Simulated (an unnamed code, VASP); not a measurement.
# Cross-check of TiS2 between VASP and the unnamed code, part 2 of 2

One calculation is typed for both programs; each brings its own data sets. How far apart do they land? The cell is taken from a series of runs on this material, whose earlier steps may have relaxed, scaled, displaced or heated it; both programs get it as it stands.

VASP 6.6.1 and the unnamed code.

So far: The starting structure; the unnamed code: zone-centre phonons, PBE with D3(BJ).

### 3. VASP: zone-centre phonons, PBE with D3(BJ)

Level of this step: PBE with D3(BJ), no spin polarisation; plane waves and PAW (S, Ti_sv) (VASP).

The same cell, functional, mesh and smearing now go to VASP, with its own data sets.

Lines of VASP's logs that name or quote its potential files are left out.

INCAR

```
SYSTEM = TiS2
PREC = Accurate
ENCUT = 500
EDIFF = 1E-08
NELM = 120
ISMEAR = 1
SIGMA = 0.2
LREAL = .FALSE.
ALGO = Normal
GGA = PE
IVDW = 12
NBANDS = 18
LASPH = .TRUE.
LORBIT = 11
LWAVE = .FALSE.
LCHARG = .FALSE.
ISIF = 2
IBRION = 6
NFREE = 2
POTIM = 0.015
NSW = 1
GGA_COMPAT = .FALSE.
KPAR = 2
```

POSCAR

```
TiS2
1.0
    3.3540247784      0.0000000000      0.0000000000
   -1.6770123892      2.9046706630      0.0000000000
    0.0000000000      0.0000000000      5.4892350819
S Ti
2 1
Direct
    0.3333333333      0.6666666667      0.2602979926
    0.6666666667      0.3333333333      0.7397020074
    0.0000000000      0.0000000000      0.0000000000
```

KPOINTS

```
Automatic mesh
0
Gamma
15 15 8
0 0 0
```

Potentials, in the order of the species: S and Ti_sv (PBE family, release 64).

The run is started by

```bash
mpirun -np 2 vasp_std
```

Numbers of over 12 decimals in the logs are rounded to 6 here.

Log:

```text
[banner, memory and clock lines left out]
running    2 mpi-ranks, on    1 nodes
 distrk:  each k-point on    1 cores,    2 groups
 distr:  one band on    1 cores,    1 groups

 POSCAR found type information on POSCAR S Ti
 POSCAR found :  2 types and       3 ions
 LDA part: xc-table for (Slater+PW92), standard interpolation
 POSCAR, INCAR and KPOINTS ok, starting setup
 FFT: planning ... GRIDC
 FFT: planning ... GRID_SOFT
 FFT: planning ... GRID
 WAVECAR not read
 entering main loop
       N       E                     dE             d eps       ncg     rms          rms(c)
DAV:   1     0.207545684110E+03    0.20755E+03   -0.11583E+04  6912   0.132E+03
DAV:   2    -0.218332780495E+01   -0.20973E+03   -0.20411E+03  7268   0.350E+02
DAV:   3    -0.226014426501E+02   -0.20418E+02   -0.19842E+02  9830   0.103E+02
DAV:   4    -0.234071188568E+02   -0.80568E+00   -0.80420E+00  9036   0.192E+01
DAV:   5    -0.234331054479E+02   -0.25987E-01   -0.25979E-01 10212   0.327E+00    0.150E+01
DAV:   6    -0.209394814684E+02    0.24936E+01   -0.30455E+01  8336   0.465E+01    0.108E+01
DAV:   7    -0.201239162148E+02    0.81557E+00   -0.16261E+01  8738   0.302E+01    0.614E+00
DAV:   8    -0.199174124855E+02    0.20650E+00   -0.29150E+00  8062   0.141E+01    0.270E+00
DAV:   9    -0.198618384185E+02    0.55574E-01   -0.41660E-01  8480   0.520E+00    0.666E-01
DAV:  10    -0.198623000496E+02   -0.46163E-03   -0.18800E-02  7992   0.113E+00    0.362E-01
DAV:  11    -0.198640095700E+02   -0.17095E-02   -0.10957E-02 10396   0.765E-01    0.362E-01
DAV:  12    -0.198623110560E+02    0.16985E-02   -0.70863E-03  9536   0.606E-01    0.835E-02
DAV:  13    -0.198623412136E+02   -0.30158E-04   -0.18248E-04  7726   0.105E-01    0.566E-02
DAV:  14    -0.198623189779E+02    0.22236E-04   -0.84171E-05  9116   0.613E-02    0.106E-02
DAV:  15    -0.198623191530E+02   -0.17514E-06   -0.25543E-06  7892   0.127E-02    0.868E-03
DAV:  16    -0.198623184209E+02    0.73213E-06   -0.47537E-06  8990   0.142E-02    0.234E-03
DAV:  17    -0.198623185116E+02   -0.90735E-07   -0.30959E-07  8018   0.483E-03    0.144E-03
DAV:  18    -0.198623185075E+02    0.41468E-08   -0.21388E-08  5948   0.138E-03
   1 F= -.21104306E+02 E0= -.21105056E+02  d E =0.225032E-02
[... from here on, the cycles between the ionic steps are left out ...]
   2 F= -.21103825E+02 E0= -.21104574E+02  d E =0.224725E-02
   3 F= -.21103825E+02 E0= -.21104574E+02  d E =0.224727E-02
   4 F= -.21103142E+02 E0= -.21103877E+02  d E =0.220478E-02
   5 F= -.21103058E+02 E0= -.21103818E+02  d E =0.227801E-02
   6 F= -.21103966E+02 E0= -.21104713E+02  d E =0.224145E-02
   7 F= -.21103966E+02 E0= -.21104713E+02  d E =0.224144E-02
   8 F= -.21102627E+02 E0= -.21103374E+02  d E =0.224040E-02
 Finite differences progress:
  Degree of freedom:   4/  4
  Displacement:        1/  2
  Total:               7/  8
 bond charge predicted
       N       E                     dE             d eps       ncg     rms          rms(c)
DAV:   1    -0.198327249596E+02    0.27913E-01   -0.24659E+00  8836   0.367E+01    0.438E-01
DAV:   2    -0.198603232288E+02   -0.27598E-01   -0.30560E-01  6922   0.465E+00    0.219E-01
DAV:   3    -0.198606739976E+02   -0.35077E-03   -0.61153E-03  9072   0.704E-01    0.130E-01
DAV:   4    -0.198606468490E+02    0.27149E-04   -0.14144E-03  8842   0.305E-01    0.840E-02
DAV:   5    -0.198606323903E+02    0.14459E-04   -0.31353E-04  8774   0.148E-01    0.322E-02
DAV:   6    -0.198606371657E+02   -0.47753E-05   -0.20952E-05  8434   0.386E-02    0.219E-02
DAV:   7    -0.198606374905E+02   -0.32488E-06   -0.28407E-06  8188   0.133E-02    0.798E-03
DAV:   8    -0.198606376113E+02   -0.12080E-06   -0.96516E-07  8276   0.755E-03    0.182E-03
DAV:   9    -0.198606375982E+02    0.13173E-07   -0.15855E-07  8080   0.313E-03    0.197E-03
DAV:  10    -0.198606375968E+02    0.13779E-08   -0.85764E-09  4404   0.650E-04
   9 F= -.21102627E+02 E0= -.21103374E+02  d E =0.224039E-02
 Finite differences progress:
  Degree of freedom:   4/  4
  Displacement:        2/  2
  Total:               8/  8
```

From OUTCAR (step 3):

```text
ion  position               nearest neighbor table
   1  0.333  0.667  0.260-   3 2.41   3 2.41   3 2.41
   2  0.667  0.333  0.740-   3 2.41   3 2.41   3 2.41
   3  0.000  0.000  0.000-   1 2.41   2 2.41   1 2.41   2 2.41   2 2.41   1 2.41

  LATTYP: Found a hexagonal cell.
 ALAT       =     3.3540247784
 C/A-ratio  =     1.6366113683

 Subroutine GETGRP returns: Found 12 space group operations
 (whereof 12 operations were pure point group operations)

The static configuration has the point symmetry D_3d.

 Found    192 irreducible k-points:

   k-points           NKPTS =    192   k-points in BZ     NKDIM =    192   number of bands    NBANDS=     18

   dimension x,y,z NGX =    24 NGY =   24 NGZ =   40
   dimension x,y,z NGXF=    48 NGYF=   48 NGZF=   80

   ENCUT  =  500.0 eV  36.75 Ry    6.06 a.u.   6.12  6.12 10.01*2*pi/ulx,y,z

   NELECT =      24.0000    total number of electrons

 k-points in reciprocal lattice and weights: Automatic mesh
   0.00000000  0.00000000  0.00000000       0.001
   0.06666667  0.00000000  0.00000000       0.003
   0.13333333  0.00000000  0.00000000       0.003
   0.20000000  0.00000000  0.00000000       0.003
   0.26666667  0.00000000  0.00000000       0.003
   0.33333333  0.00000000  0.00000000       0.003
   0.40000000  0.00000000  0.00000000       0.003
   0.46666667  0.00000000  0.00000000       0.003
   0.06666667  0.06666667  0.00000000       0.003
[...]
0.33333333  0.26666667  0.50000000       0.007
   0.33333333  0.33333333  0.50000000       0.001

 Edisp (eV)   -1.24199

 average (electrostatic) potential at core
       1 -84.9608       2 -85.0116       3 -75.3718

 E-fermi :   6.2590

 k-point     1 :       0.0000    0.0000    0.0000
  band No.  band energies     occupation
    ...
      5      -7.8121      2.00000
      6      -5.8591      2.00000
      7       0.5175      2.00000
      8       3.4789      2.00000
      9       3.4789      2.00000
     10       6.4412     -0.02648
     11       6.4412     -0.02648
     12       6.4691     -0.05916
     13       6.8118     -0.00066
     14       6.8118     -0.00066
    ...

 k-point     2 :       0.0667    0.0000    0.0000
  band No.  band energies     occupation
    ...
      7       0.5871      2.00000
      8       3.3759      2.00000
      9       3.4982      2.00000
     10       5.8942      2.02704
     11       6.1075      1.95675
     12       6.4381     -0.02109
     13       6.9436     -0.00001
     14       7.1175     -0.00000
     15       7.2763     -0.00000
     16       9.6317     -0.00000
    ...

 k-point     3 :       0.1333    0.0000    0.0000
  band No.  band energies     occupation
    ...
      8       3.1185      2.00000
      9       3.5494      2.00000
     10       4.9766      2.00000
     11       5.6621      2.00020
     12       6.2563      1.02299
     13       6.8966     -0.00006
     14       7.4687     -0.00000
     15       7.5331     -0.00000
     16       9.5706     -0.00000
     17       9.7074     -0.00000
    ...

 Edisp (eV)   -1.24199

  Total       0.11062     0.11062     0.13756    -0.00000     0.00000     0.00000
  in kB       3.31409     3.31409     4.12128    -0.00000     0.00000     0.00000
  external pressure =        3.58 kB  Pullay stress =        0.00 kB

  energy-cutoff  :      500.00
  volume of cell :       53.48
      direct lattice vectors                 reciprocal lattice vectors
     3.354024778  0.000000000  0.000000000     0.298149258  0.172136555  0.000000000
    -1.677012389  2.904670663  0.000000000     0.000000000  0.344273109  0.000000000
     0.000000000  0.000000000  5.489235082     0.000000000  0.000000000  0.182174745

 POSITION                                       TOTAL-FORCE (eV/Angst)
 -----------------------------------------------------------------------------------
     -0.00000      1.93645      1.42884         0.000000     -0.000000     -0.108615
      1.67701      0.96822      4.06040         0.000000      0.000000     -0.115394
      0.00000      0.00000     -0.01500        -0.000000      0.000000      0.224009
 -----------------------------------------------------------------------------------
    total drift:                                0.000001      0.000000      0.000155

  FREE ENERGIE OF THE ION-ELECTRON SYSTEM (eV)
  ---------------------------------------------------
  free  energy   TOTEN  =       -21.1026270912 eV

  energy  without entropy=      -21.1048674796  energy(sigma->0) =      -21.10337389

 Eigenvectors and eigenvalues of the dynamical matrix
 ----------------------------------------------------

   1 f  =   11.537048 THz    72.489412 2PiTHz  384.834506 cm-1    47.713376 meV
             X         Y         Z           dx          dy          dz
     -0.000000  1.936447  1.428837     0.000000    0.000000   -0.462234
      1.677012  0.968224  4.060398     0.000000    0.000000   -0.462234
      0.000000  0.000000  0.000000    -0.000000   -0.000000    0.756756

   2 f  =   10.323513 THz    64.864547 2PiTHz  344.355337 cm-1    42.694601 meV
             X         Y         Z           dx          dy          dz
     -0.000000  1.936447  1.428837    -0.000000   -0.000000    0.707107
      1.677012  0.968224  4.060398     0.000000   -0.000000   -0.707107
      0.000000  0.000000  0.000000     0.000000    0.000000    0.000000

   3 f  =    7.324257 THz    46.019667 2PiTHz  244.310930 cm-1    30.290681 meV
             X         Y         Z           dx          dy          dz
     -0.000000  1.936447  1.428837     0.707107   -0.000004    0.000000
      1.677012  0.968224  4.060398    -0.707107    0.000004   -0.000000
      0.000000  0.000000  0.000000    -0.000000   -0.000000   -0.000000

   4 f  =    7.324257 THz    46.019667 2PiTHz  244.310930 cm-1    30.290681 meV
             X         Y         Z           dx          dy          dz
     -0.000000  1.936447  1.428837    -0.000004   -0.707107   -0.000000
      1.677012  0.968224  4.060398     0.000004    0.707107    0.000000
      0.000000  0.000000  0.000000    -0.000000    0.000000    0.000000

   5 f  =    5.188976 THz    32.603297 2PiTHz  173.085603 cm-1    21.459870 meV
             X         Y         Z           dx          dy          dz
     -0.000000  1.936447  1.428837    -0.462067   -0.000006   -0.000000
      1.677012  0.968224  4.060398    -0.462067   -0.000006    0.000000
      0.000000  0.000000  0.000000     0.756959    0.000010    0.000000

   6 f  =    5.188976 THz    32.603297 2PiTHz  173.085603 cm-1    21.459870 meV
             X         Y         Z           dx          dy          dz
     -0.000000  1.936447  1.428837     0.000006   -0.462067    0.000000
      1.677012  0.968224  4.060398     0.000006   -0.462067    0.000000
      0.000000  0.000000  0.000000    -0.000010    0.756959    0.000000

   7 f/i=    0.001558 THz     0.009790 2PiTHz    0.051976 cm-1     0.006444 meV
             X         Y         Z           dx          dy          dz
     -0.000000  1.936447  1.428837    -0.000000    0.000000    0.535107
      1.677012  0.968224  4.060398    -0.000000    0.000000    0.535107
      0.000000  0.000000  0.000000    -0.000000    0.000000    0.653698

   8 f/i=    0.002317 THz     0.014558 2PiTHz    0.077288 cm-1     0.009583 meV
             X         Y         Z           dx          dy          dz
     -0.000000  1.936447  1.428837    -0.508939    0.165757   -0.000000
      1.677012  0.968224  4.060398    -0.508939    0.165757   -0.000000
      0.000000  0.000000  0.000000    -0.621338    0.202364   -0.000000

   9 f/i=    0.002317 THz     0.014558 2PiTHz    0.077288 cm-1     0.009583 meV
             X         Y         Z           dx          dy          dz
     -0.000000  1.936447  1.428837     0.165757    0.508939   -0.000000
      1.677012  0.968224  4.060398     0.165757    0.508939   -0.000000
      0.000000  0.000000  0.000000     0.202364    0.621338   -0.000000

 ELASTIC MODULI CONTR FROM IONIC RELAXATION (kBar)
 Direction    XX          YY          ZZ          XY          YZ          ZX
 --------------------------------------------------------------------------------
 XX        -399.5472   -277.7666   -619.5706     -0.0000    207.4975      0.0000
 YY        -277.7666   -399.5472   -619.5706      0.0000   -207.4975     -0.0000
 ZZ        -619.5706   -619.5706  -1133.5005      0.0000     -0.0000     -0.0000
 XY          -0.0000      0.0000      0.0000    -60.8903      0.0000    207.4974
 YZ         207.4975   -207.4975     -0.0000      0.0000   -707.0949     -0.0000
 ZX           0.0000     -0.0000     -0.0000    207.4974     -0.0000   -707.0938
 --------------------------------------------------------------------------------

 total charge
# of ion       s       p       d       tot
------------------------------------------
    1        1.358   2.379   0.000   3.737
    2        1.358   2.379   0.000   3.737
    3        2.192   6.202   1.837  10.231
--------------------------------------------------
tot          4.908  10.960   1.837  17.705

[... 3 further parts left out ...]
```

Levels, forces or a CONTCAR printed for this step are those of its last displaced cell, not of the structure at rest.

### 4. Side by side

Known differences besides the potentials themselves: the cutoff is 420 eV in the unnamed code and 500 eV in VASP; the unnamed code takes the dispersion share of the force constants at frozen C6 weights, VASP differentiates the full forces; VASP uses finite displacements, the unnamed code perturbation theory. Total energies have different zeros and are not compared.

The two programs side by side:

| quantity | unnamed code | VASP | difference |
| --- | --- | --- | --- |
| optical mode 1 to 2 (cm⁻¹) | 172.4 | 173.1 | -0.37 % |
| optical mode 3 to 4 (cm⁻¹) | 244.1 | 244.3 | -0.08 % |
| optical mode 5 (cm⁻¹) | 344.3 | 344.4 | -0.01 % |
| optical mode 6 (cm⁻¹) | 383.7 | 384.8 | -0.30 % |

Modes are paired by rising frequency, not by their patterns, so a pair may set unlike modes beside each other; they are those without the splitting of longitudinal modes.

### 5. Outcome

- r.m.s. difference of the optical zone-centre modes, each program's sorted by frequency (zone-centre phonons, PBE with D3(BJ)): 0.61 cm⁻¹

In words: The r.m.s. difference of the optical zone-centre modes, each program's sorted by frequency is 0.61 cm⁻¹ (zone-centre phonons, PBE with D3(BJ)). How closely two codes agree says nothing of how well the functional describes the real material.

[Lines on the potential files, build, host, timing and source positions are cut from VASP's logs without a mark.]

[Logs are printed without paths, hosts, clocks, repeated set-up lines and the standing remarks that a program may print on its own settings, such as how far it seeks lower states.]

[Hosts, paths, dates, database ids (printed as entryN), source tags and the programs' standing remarks are cut or masked in the printed files.]

[VASP runs that did not converge can be left out without a line of their own.]
